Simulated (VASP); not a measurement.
# How U changes SiNi3

Wanted: how far the results for SiNi3 hang on the Hubbard correction. The start is a cell from a database of measured crystal structures.

Method: PBE, spin-polarised from a ferromagnetic start; plane waves and PAW (Ni, Si), in the first sound run; inputs show where later runs differ, in VASP 6.6.1.

Most raw output is cut from this account.

The database entry behind the starting cell differs from later determinations by our own check (an axis about 0.9 % long against later determinations), so it need not match the best structure at ambient conditions.

## (1) Starting point

It takes space group Pm-3m (No. 221, cubic). Conventional cell: a = 3.542 Å, b = 3.542 Å, c = 3.542 Å, α = 90.00°, β = 90.00°, γ = 90.00°. Ni has 8 Ni at 2.50 Å and 4 Si at 2.50 Å nearest. Nearest to Si lie 12 Ni at 2.50 Å. Farther neighbours are not listed.

Structure file:

```cif
data_structure
_symmetry_space_group_name_H-M 'P 1'
_symmetry_Int_Tables_number 1
_cell_length_a 3.5420
_cell_length_b 3.5420
_cell_length_c 3.5420
_cell_angle_alpha 90.000
_cell_angle_beta 90.000
_cell_angle_gamma 90.000
_cell_volume 44.44
loop_
_atom_site_label
_atom_site_type_symbol
_atom_site_fract_x
_atom_site_fract_y
_atom_site_fract_z
_atom_site_occupancy
Ni1 Ni 0.50000 0.50000 0.00000 1
Ni2 Ni 0.50000 0.00000 0.50000 1
Ni3 Ni 0.00000 0.50000 0.50000 1
Si4 Si 0.00000 0.00000 0.00000 1
```

## (2) Series over U, start order fm, U 0

U penalises partly filled orbitals; repeating the run over U shows how far moments and gap depend on it.

The input, INCAR:

```
SYSTEM = SiNi3
PREC = Accurate
ENCUT = 350
EDIFF = 1E-06
NELM = 150
ISMEAR = 1
SIGMA = 0.1
LREAL = .FALSE.
ALGO = Normal
GGA = PE
NBANDS = 28
ISPIN = 2
MAGMOM = 1 1 1 0
LASPH = .TRUE.
LMAXMIX = 4
LORBIT = 11
LWAVE = .FALSE.
LCHARG = .FALSE.
AMIX = 0.2
BMIX = 1E-04
AMIX_MAG = 0.8
BMIX_MAG = 1E-04
NEDOS = 1200
```

The input, POSCAR:

```
SiNi3
1.0
    3.5420000000      0.0000000000      0.0000000000
    0.0000000000      3.5420000000      0.0000000000
    0.0000000000      0.0000000000      3.5420000000
Ni Si
3 1
Direct
    0.5000000000      0.5000000000      0.0000000000
    0.5000000000      0.0000000000      0.5000000000
    0.0000000000      0.5000000000      0.5000000000
    0.0000000000      0.0000000000      0.0000000000
```

The input, KPOINTS:

```
Automatic mesh
0
Gamma
5 5 5
0 0 0
```

The projector-augmented-wave data sets are Ni and Si (PBE family, release 64).

On the command line:

```console
> mpirun -np 1 vasp_std
```

Elapsed: 19 s, on 1 MPI rank of Intel Xeon 6975P-C (Granite Rapids), shared host; peak memory 0.14 GiB.

The k-mesh is coarse for a metal.

This step gave:

| Property | Result |
| --- | --- |
| electronic cycles | 19 |
| electrons | 34 |
| free energy (TOTEN) | -23.67 eV |
| energy at zero smearing | -23.67 eV |
| Fermi energy | 10.16 eV |
| moment of the cell, from the last line of the log | 0 μB |
| labelled metallic, from the levels on this mesh | yes |

Spin moment in the PAW sphere by atom:

| atom | spin moment in the PAW sphere (μB) |
| --- | --- |
| Ni1 | -0.0010 |
| Ni2 | -0.0010 |
| Ni3 | -0.0010 |
| Si4 | 0.0000 |

Energy at zero smearing: -23.67026 eV.

The run ends at a pressure of -6.43 GPa.

## (3) Series over U, start order AFM, U 0

This step: PBE, spin-polarised from a ferrimagnetic start; plane waves and PAW (Ni, Si) (VASP 6.6.1).

Changes to INCAR since step 2:

```diff
@@ -12,3 +12,3 @@
 ISPIN = 2
-MAGMOM = 1 1 1 0
+MAGMOM = 1 -1 1 0
 LASPH = .TRUE.
```

POSCAR is that of step 2.

KPOINTS is that of step 2.

On the command line:

```console
> mpirun -np 1 vasp_std
```

Wall time 21 s (1 MPI rank); peak memory 0.15 GiB.

Numbers from this step:

| Item | Value |
| --- | --- |
| electronic cycles | 15 |
| DOS at the Fermi level | 3.139 states/eV/cell |

The density of states has structure finer than the step of the table below, so its rows give means over 1 eV, whole bins alone (the curve runs from -12.0 to 7.93 eV). Peaks (eV: height): total -2.8: 12.7, -2.3: 11.6, -1.2: 17.0, -0.7: 14.8; Ni s -6.6: 0.856, -6.3: 0.706, -5.6: 0.756, 5.6: 1.35; Ni p 3.4: 1.44, 5.6: 0.951, 6.1: 1.01, 6.6: 1.07; Ni d -2.8: 10.8, -2.3: 9.83, -1.2: 15.9, -0.7: 12.8; Si s -9.6: 0.806, -9.3: 0.879, -8.5: 0.984, 5.6: 0.534.

Means over bins of 0.082 eV. Table of density of states by energy, zero at the Fermi level; means over each step; values in states/eV/cell:

| energy (eV) | total | Ni s | Ni p | Ni d | Si s | Si p |
| --- | --- | --- | --- | --- | --- | --- |
| -11 | 0.330 | 0.0955 | 0.0112 | 0.00458 | 0.0766 | 0.00195 |
| -10 | 0.652 | 0.129 | 0.0579 | 0.0159 | 0.175 | 0.00583 |
| -9 | 0.817 | 0.0920 | 0.0900 | 0.0512 | 0.244 | 0.00807 |
| -8 | 0.393 | 0.0161 | 0.0330 | 0.0618 | 0.127 | 0.00230 |
| -7 | 0.463 | 0.144 | 0.0409 | 0.0446 | 0.0134 | 0.0455 |
| -6 | 1.24 | 0.299 | 0.120 | 0.222 | 0.0307 | 0.135 |
| -5 | 1.38 | 0.213 | 0.120 | 0.488 | 0.0292 | 0.124 |
| -4 | 3.56 | 0.158 | 0.262 | 2.04 | 0.0107 | 0.290 |
| -3 | 5.64 | 0.158 | 0.277 | 4.44 | 0.00121 | 0.0860 |
| -2 | 6.98 | 0.0420 | 0.324 | 5.99 | 0.00563 | 0.0709 |
| -1 | 10.6 | 0.0813 | 0.230 | 9.68 | 0.0293 | 0.0339 |
| 0 | 3.04 | 0.0222 | 0.0957 | 2.74 | 0.0156 | 0.0303 |
| 1 | 2.39 | 0.0776 | 0.226 | 1.52 | 0.0216 | 0.195 |
| 2 | 0.555 | 0.0119 | 0.0708 | 0.262 | 0.0360 | 0.0553 |
| 3 | 1.76 | 0.0936 | 0.276 | 0.624 | 0.0871 | 0.226 |
| 4 | 0.348 | 0.0924 | 0.0154 | 0.131 | 0.00128 | 0.0128 |
| 5 | 1.25 | 0.237 | 0.159 | 0.349 | 0.0659 | 0.0750 |
| 6 | 2.05 | 0.283 | 0.379 | 0.462 | 0.139 | 0.0701 |
| 7 | 0.683 | 0.0400 | 0.208 | 0.137 | 5.9e-6 | 0.0328 |

Energy at zero smearing: -23.67026 eV.

## (4) Series over U, start order fm, U 2

This step: PBE, DFT+U (Ni d 2 eV), spin-polarised from a ferromagnetic start; plane waves and PAW (Ni, Si) (VASP 6.6.1).

Changes to INCAR since step 3:

```diff
@@ -12,3 +12,9 @@
 ISPIN = 2
-MAGMOM = 1 -1 1 0
+MAGMOM = 1 1 1 0
+LDAU = .TRUE.
+LDAUTYPE = 2
+LDAUL = 2 -1
+LDAUU = 2 0
+LDAUJ = 0 0
+LDAUPRINT = 1
 LASPH = .TRUE.
```

POSCAR is that of step 3.

KPOINTS is that of step 3.

On the command line:

```console
> mpirun -np 1 vasp_std
```

Run time: 16 s. Hardware: 1 MPI rank; peak memory 0.15 GiB.

The magnetic state follows from one typed start and may not be the lowest. A U on the itinerant d states of such a compound is hard to justify; it moves the bands at the Fermi level.

Spin moment in the PAW sphere by atom:

| atom | spin moment in the PAW sphere (μB) |
| --- | --- |
| Ni1 | 0.113 |
| Ni2 | 0.113 |
| Ni3 | 0.113 |
| Si4 | -0.006 |

Energy at zero smearing: -19.77561 eV.

## (5) Series over U, start order AFM, U 2

This step: PBE, DFT+U (Ni d 2 eV), spin-polarised from a ferrimagnetic start; plane waves and PAW (Ni, Si) (VASP 6.6.1).

Changes to INCAR since step 4:

```diff
@@ -12,3 +12,3 @@
 ISPIN = 2
-MAGMOM = 1 1 1 0
+MAGMOM = 1 -1 1 0
 LDAU = .TRUE.
```

POSCAR is that of step 4.

KPOINTS is that of step 4.

On the command line:

```console
> mpirun -np 1 vasp_std
```

It took 23 s on 1 MPI rank; peak memory 0.15 GiB.

Energy at zero smearing: -19.77561 eV.

The run ends at a pressure of -10.61 GPa.

## (6) Series over U, start order fm, U 5

This step: PBE, DFT+U (Ni d 5 eV), spin-polarised from a ferromagnetic start; plane waves and PAW (Ni, Si) (VASP 6.6.1).

Changes to INCAR since step 5:

```diff
@@ -12,3 +12,3 @@
 ISPIN = 2
-MAGMOM = 1 -1 1 0
+MAGMOM = 1 1 1 0
 LDAU = .TRUE.
@@ -16,3 +16,3 @@
 LDAUL = 2 -1
-LDAUU = 2 0
+LDAUU = 5 0
 LDAUJ = 0 0
```

POSCAR is that of step 5.

KPOINTS is that of step 5.

On the command line:

```console
> mpirun -np 1 vasp_std
```

Run time: 18 s. Hardware: 1 MPI rank; peak memory 0.14 GiB.

Spin moment in the PAW sphere by atom:

| atom | spin moment in the PAW sphere (μB) |
| --- | --- |
| Ni1 | 0.398 |
| Ni2 | 0.398 |
| Ni3 | 0.398 |
| Si4 | -0.014 |

Energy at zero smearing: -14.34616 eV.

The run ends at a pressure of -14.84 GPa.

## (7) Series over U, start order AFM, U 5

This step: PBE, DFT+U (Ni d 5 eV), spin-polarised from a ferrimagnetic start; plane waves and PAW (Ni, Si) (VASP 6.6.1).

Changes to INCAR since step 6:

```diff
@@ -12,3 +12,3 @@
 ISPIN = 2
-MAGMOM = 1 1 1 0
+MAGMOM = 1 -1 1 0
 LDAU = .TRUE.
```

POSCAR is that of step 6.

KPOINTS is that of step 6.

On the command line:

```console
> mpirun -np 1 vasp_std
```

Run time: 34 s. Hardware: 1 MPI rank; peak memory 0.15 GiB.

Energy at zero smearing: -14.32425 eV.

The run ends at a pressure of -16.51 GPa.

## (8) Series over U, start order fm, U 6

This step: PBE, DFT+U (Ni d 6 eV), spin-polarised from a ferromagnetic start; plane waves and PAW (Ni, Si) (VASP 6.6.1).

Changes to INCAR since step 7:

```diff
@@ -12,8 +12,8 @@
 ISPIN = 2
-MAGMOM = 1 -1 1 0
+MAGMOM = 1 1 1 0
 LDAU = .TRUE.
-LDAUTYPE = 2
+LDAUTYPE = 1
 LDAUL = 2 -1
-LDAUU = 5 0
-LDAUJ = 0 0
+LDAUU = 6 0
+LDAUJ = 0.5 0
 LDAUPRINT = 1
```

POSCAR is that of step 7.

KPOINTS is that of step 7.

On the command line:

```console
> mpirun -np 1 vasp_std
```

Wall time 18 s (1 MPI rank); peak memory 0.15 GiB.

Spin moment in the PAW sphere by atom:

| atom | spin moment in the PAW sphere (μB) |
| --- | --- |
| Ni1 | 0.491 |
| Ni2 | 0.491 |
| Ni3 | 0.491 |
| Si4 | -0.004 |

Energy at zero smearing: -13.54910 eV.

The run ends at a pressure of -14.58 GPa.

## (9) Series over U, start order AFM, U 6

This step: PBE, DFT+U (Ni d 6 eV), spin-polarised from a ferrimagnetic start; plane waves and PAW (Ni, Si) (VASP 6.6.1).

Changes to INCAR since step 8:

```diff
@@ -12,3 +12,3 @@
 ISPIN = 2
-MAGMOM = 1 1 1 0
+MAGMOM = 1 -1 1 0
 LDAU = .TRUE.
```

POSCAR is that of step 8.

KPOINTS is that of step 8.

On the command line:

```console
> mpirun -np 1 vasp_std
```

Run time: 42 s. Hardware: 1 MPI rank; peak memory 0.15 GiB.

Energy at zero smearing: -13.49273 eV.

The run ends at a pressure of -17.73 GPa.

## (10) Series over U, start order fm, U 8

This step: PBE, DFT+U (Ni d 8 eV), spin-polarised from a ferromagnetic start; plane waves and PAW (Ni, Si) (VASP 6.6.1).

Changes to INCAR since step 9:

```diff
@@ -12,8 +12,8 @@
 ISPIN = 2
-MAGMOM = 1 -1 1 0
+MAGMOM = 1 1 1 0
 LDAU = .TRUE.
-LDAUTYPE = 1
+LDAUTYPE = 2
 LDAUL = 2 -1
-LDAUU = 6 0
-LDAUJ = 0.5 0
+LDAUU = 8 0
+LDAUJ = 0 0
 LDAUPRINT = 1
```

POSCAR is that of step 9.

KPOINTS is that of step 9.

On the command line:

```console
> mpirun -np 1 vasp_std
```

The job ended after 21 s (1 MPI rank; peak memory 0.14 GiB).

A U on the itinerant d states of such a compound is hard to justify; it moves the bands at the Fermi level and favours large moments.

Energy at zero smearing: -9.60879 eV.

## (11) Series over U, start order AFM, U 8

This step: PBE, DFT+U (Ni d 8 eV), spin-polarised from a ferrimagnetic start; plane waves and PAW (Ni, Si) (VASP 6.6.1).

Changes to INCAR since step 10:

```diff
@@ -12,3 +12,3 @@
 ISPIN = 2
-MAGMOM = 1 1 1 0
+MAGMOM = 1 -1 1 0
 LDAU = .TRUE.
```

POSCAR is that of step 10.

KPOINTS is that of step 10.

On the command line:

```console
> mpirun -np 1 vasp_std
```

Wall time 41 s (1 MPI rank); peak memory 0.15 GiB.

Spin moment in the PAW sphere by atom:

| atom | spin moment in the PAW sphere (μB) |
| --- | --- |
| Ni1 | 0.116 |
| Ni2 | -0.064 |
| Ni3 | 0.116 |
| Si4 | -0.010 |

Energy at zero smearing: -9.49504 eV.

The run ends at a pressure of -25.45 GPa.

## (12) Summary

This step: DFT+U series, PBE; plane waves and PAW (VASP 6.6.1).

This step runs nothing: it gathers the runs above.

Energies at different U are not comparable. U series, by row:

| U (eV) | J (eV) | LDAUTYPE | start | energy (eV/atom) | mean moment (μB) | gap on the mesh (eV) | pressure (GPa) |
| --- | --- | --- | --- | --- | --- | --- | --- |
| 0 | 0 | - | fm | -5.918 | 0.001 | 0 | -6.429 |
| 0 | 0 | - | afm | -5.918 | 0.001667 | 0 | -6.501 |
| 2 | 0 | 2 | fm | -4.944 | 0.113 | 0 | -10.58 |
| 2 | 0 | 2 | afm | -4.944 | 0.113 | 0 | -10.61 |
| 5 | 0 | 2 | fm | -3.587 | 0.398 | 0 | -14.84 |
| 5 | 0 | 2 | afm | -3.581 | 0.1743 | 0 | -16.51 |
| 6 | 0.5 | 1 | fm | -3.387 | 0.491 | 0 | -14.58 |
| 6 | 0.5 | 1 | afm | -3.373 | 0.198 | 0 | -17.73 |
| 8 | 0 | 2 | fm | -2.402 | 0.511 | 0 | -19.33 |
| 8 | 0 | 2 | afm | -2.374 | 0.09867 | 0 | -25.45 |

## (13) What came out

| Quantity | Value |
| --- | --- |
| U = 0 eV, J = 0 eV, fm start | mean size of the moments 0.00 μB |
| U = 0 eV, J = 0 eV, afm start | mean size of the moments 0.00 μB |
| U = 2 eV, J = 0 eV, fm start | mean size of the moments 0.11 μB |
| U = 2 eV, J = 0 eV, afm start | mean size of the moments 0.11 μB |
| U = 5 eV, J = 0 eV, fm start | mean size of the moments 0.40 μB |
| U = 5 eV, J = 0 eV, afm start | mean size of the moments 0.17 μB |
| U = 6 eV, J = 0.5 eV, fm start | mean size of the moments 0.49 μB |
| U = 6 eV, J = 0.5 eV, afm start | mean size of the moments 0.20 μB |
| U = 8 eV, J = 0 eV, fm start | mean size of the moments 0.51 μB |
| U = 8 eV, J = 0 eV, afm start | mean size of the moments 0.10 μB |

What this shows: For the ferromagnetic start without J, from U = 0 to 8 eV the mean moment goes from 0.00 to 0.51 μB, the cell stays metallic, and the pressure goes from -6.4 to -19.3 GPa. At U = 5 eV the antiferromagnetic start ended with all its larger moments parallel, so both rows there show a ferromagnet. A jump between neighbouring rows can also mean that the runs ended in different spin or orbital states. U acts inside the PAW spheres, so the same number means something else in a code with other projectors.

[Lines on the potential files, build, host, timing and source positions are cut from VASP's logs without a mark.]

[Logs are printed without paths, hosts, clocks, repeated set-up lines and the standing remarks that a program may print on its own settings, such as how far it seeks lower states.]

[Hosts, paths, dates, database ids (printed as entryN), source tags and the programs' standing remarks are cut or masked in the printed files.]

[In band tables of VASP the shares of atoms and orbitals are scaled to a sum of 1 inside the atoms' spheres.]

[Runs that stopped without an error message from VASP are left out.]
